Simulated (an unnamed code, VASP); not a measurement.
# InSe: VASP beside the unnamed code, part 3 of 3

Aim: how closely do two programs agree when they are given the same cell, functional and k mesh?

VASP 6.6.1 and the unnamed code.

So far. Step 2 (VASP: band structure, LDA): The run ends at a pressure of -1.01 GPa, with forces up to 0.0026 eV/Å. Step 7 (VASP: band structure, PBE): The run ends at a pressure of 3.27 GPa, with forces up to 0.30 eV/Å.

### 10. VASP: band structure, LDA, spin-orbit coupling (continued)

Level of this step: LDA, spin-orbit coupling; plane waves and PAW (In_d, Se) (VASP).

Numbers of over 12 decimals in the logs are rounded to 6 here.

From OUTCAR (step 10):

```text
  Total       -0.7220388     -0.7220388     -0.7495297     -0.0000000      0.0000000      0.0000000
  in kB      -10.0385555    -10.0385555    -10.4207624     -0.0000000      0.0000000      0.0000000
  external PRESSURE =     -10.1659578 kB  Pullay stress =       0.0000000 kB

 POSITION                                       TOTAL-FORCE (eV/Angst)
 -----------------------------------------------------------------------------------
      0.00000      0.00000     22.17137         0.000000     -0.000000      0.006615
      0.00000      0.00000     24.92910         0.000000      0.000000     -0.004007
      0.00000      0.00000      4.27634         0.000000      0.000000      0.000638
      0.00000      0.00000      9.55858         0.000000     -0.000000     -0.003245
 -----------------------------------------------------------------------------------
    total drift:                               -0.000000      0.000000     -0.000104

  FREE ENERGIE OF THE ION-ELECTRON SYSTEM (eV)
  ---------------------------------------------------
  free  energy   TOTEN  =       -16.7693827662 eV

  energy  without entropy=      -16.7693827530  energy(sigma->0) =      -16.76938276

 magnetization (x)
# of ion       s       p       d       tot
------------------------------------------
    1        0.000   0.000   0.000   0.000
    2        0.000   0.000   0.000   0.000
    3       -0.000   0.000  -0.000   0.000
    4        0.000   0.000   0.000   0.000
--------------------------------------------------
tot         -0.000   0.000   0.000   0.000

 magnetization (y)
# of ion       s       p       d       tot
------------------------------------------
    1        0.000   0.000   0.000   0.000
    2        0.000   0.000   0.000   0.000
    3        0.000   0.000   0.000   0.000
    4        0.000   0.000   0.000   0.000
--------------------------------------------------
tot          0.000   0.000   0.000   0.000

 magnetization (z)
# of ion       s       p       d       tot
------------------------------------------
    1        0.000   0.000   0.000   0.000
    2        0.000   0.000   0.000   0.000
    3        0.000   0.000   0.000   0.000
    4        0.000   0.000   0.000   0.000
--------------------------------------------------
tot          0.000   0.000   0.000   0.000

[... 1 part as in an earlier step ...]

[... 2 further parts left out ...]
[key lines of the parts left out:]
E-fermi :   4.2528
```

The run ends at a pressure of -1.02 GPa, with forces up to 0.0066 eV/Å.

### 11. Side by side

What differs besides the data sets and the points named for the pairs above, as far as they apply: spin-orbit coupling enters by fully relativistic files in the unnamed code and inside the spheres in VASP; the data sets hold 58 valence electrons in the unnamed code (fully relativistic PAW (standard-fr) files) and 38 in VASP. Total energies have different zeros and are not compared.

The two programs side by side:

| quantity | unnamed code | VASP | difference |
| --- | --- | --- | --- |
| pressure (GPa) | -0.96 | -1.02 | +0.06 |
| gap over the path points (eV) | 0.175 | 0.184 | -0.009 |

Levels at points of the path, from each program's valence-band top (eV; 8 filled, then empty):

| k (reciprocal lattice) | unnamed code | VASP |
| --- | --- | --- |
| 0.000 0.000 0.000 | -1.46 -1.46 -1.43 -1.43 -1.25 -1.25 -1.15 -1.15 1.53 1.53 1.85 1.85 3.96 3.96 | -1.46 -1.46 -1.44 -1.44 -1.26 -1.26 -1.16 -1.16 1.52 1.52 1.85 1.85 3.96 3.96 |
| 0.167 0.000 0.000 | -1.96 -1.95 -1.73 -1.72 -1.56 -1.56 -1.12 -1.11 1.98 1.98 2.49 2.50 3.50 3.52 | -1.97 -1.96 -1.74 -1.73 -1.58 -1.57 -1.13 -1.12 1.99 1.99 2.48 2.50 3.49 3.52 |
| 0.333 0.000 0.000 | -2.28 -2.28 -2.22 -2.21 -2.05 -2.04 -1.31 -1.30 1.30 1.32 1.89 1.91 3.60 3.65 | -2.29 -2.29 -2.23 -2.22 -2.06 -2.05 -1.32 -1.30 1.29 1.31 1.89 1.92 3.59 3.63 |
| 0.500 0.000 0.000 | -2.58 -2.58 -2.45 -2.45 -2.31 -2.31 -1.77 -1.77 1.00 1.00 1.83 1.83 3.54 3.54 | -2.58 -2.58 -2.46 -2.46 -2.32 -2.32 -1.77 -1.77 0.99 0.99 1.83 1.83 3.53 3.53 |
| 0.500 0.040 -0.040 | -2.86 -2.83 -2.67 -2.61 -2.30 -2.28 -1.73 -1.69 1.21 1.25 1.97 2.03 3.56 3.62 | -2.87 -2.84 -2.68 -2.62 -2.31 -2.29 -1.73 -1.69 1.20 1.24 1.97 2.04 3.55 3.61 |
| 0.500 0.100 -0.100 | -3.58 -3.52 -3.08 -3.04 -2.23 -2.22 -1.67 -1.64 1.83 1.87 2.17 2.27 3.10 3.17 | -3.59 -3.53 -3.09 -3.05 -2.24 -2.23 -1.67 -1.64 1.82 1.86 2.18 2.27 3.09 3.16 |
| 0.500 0.160 -0.160 | -3.88 -3.80 -2.81 -2.75 -2.30 -2.27 -1.84 -1.78 1.63 1.66 2.26 2.38 3.08 3.17 | -3.90 -3.82 -2.81 -2.76 -2.30 -2.27 -1.84 -1.78 1.62 1.65 2.28 2.39 3.08 3.16 |
| 0.785 0.500 0.215 | -3.61 -3.55 -2.60 -2.56 -2.53 -2.49 -1.97 -1.90 1.56 1.60 2.37 2.49 3.42 3.52 | -3.63 -3.56 -2.60 -2.57 -2.53 -2.50 -1.97 -1.90 1.55 1.59 2.38 2.50 3.42 3.51 |
| 0.678 0.500 0.322 | -3.09 -3.04 -2.78 -2.74 -2.40 -2.38 -0.95 -0.94 2.24 2.35 2.47 2.57 3.80 3.94 | -3.10 -3.05 -2.79 -2.75 -2.41 -2.39 -0.95 -0.94 2.25 2.35 2.47 2.56 3.79 3.92 |
| 0.571 0.500 0.429 | -2.17 -2.17 -1.66 -1.65 -1.40 -1.40 -0.14 -0.13 1.14 1.16 2.56 2.60 3.45 3.47 | -2.18 -2.18 -1.67 -1.67 -1.41 -1.41 -0.14 -0.13 1.15 1.16 2.56 2.59 3.44 3.46 |

At this near-relaxed geometry the largest component of a force difference is 31 meV/Å. Among the levels compared (up to four filled and three empty ones at each point), filled levels agree within 16 meV and empty ones within 16 meV. The unnamed code's pressure holds a Pulay correction of 0.03 GPa; VASP's holds none.

### 12. Further runs

The difference is large enough to ask for its cause, so further runs change the set-up of one program at a time, as the table lists.

| run | r.m.s. force difference (meV/Å) |
| --- | --- |
| as above | 14 |
| cores kept as stored, as VASP does, whose cores stay as stored | 11 |
| unnamed code's larger PAW set (cutoff 620 eV) | 14 |

Wall times of the further runs, in the table's order: the unnamed code 2 min and the unnamed code 6 min, on 2 threads of Arm Neoverse N1, shared host.

### 13. Summary of results

```json
{
  "r.m.s. force difference (band structure, LDA)": "13 meV/Å",
  "difference in gap over the path points (band structure, PBE)": "0.014 eV",
  "r.m.s. force difference (band structure, PBE)": "9.7 meV/Å",
  "r.m.s. force difference (band structure, LDA, spin-orbit coupling)": "14 meV/Å"
}
```

What this shows: The r.m.s. force difference is 14 meV/Å (band structure, LDA, spin-orbit coupling), beyond the 12 meV/Å picked in this series as the mark of a large difference. For band structure, LDA: no further run halves the r.m.s. force difference; only the unnamed code's side was varied, and the unnamed code's runs with other potentials lie closer to each other than to VASP, which for this quantity points to VASP's side; this was not tested here. For band structure, LDA, spin-orbit coupling: no further run halves the r.m.s. force difference; only the unnamed code's side was varied. 5 further runs on this material are not shown. Differences of this kind measure data sets and numerical settings, not the functional's error against experiment.

[Lines on the potential files, build, host, timing and source positions are cut from VASP's logs without a mark.]

[Logs are printed without paths, hosts, clocks, repeated set-up lines and the standing remarks that a program may print on its own settings, such as how far it seeks lower states.]

[Hosts, paths, dates, database ids (printed as entryN), source tags and the programs' standing remarks are cut or masked in the printed files.]
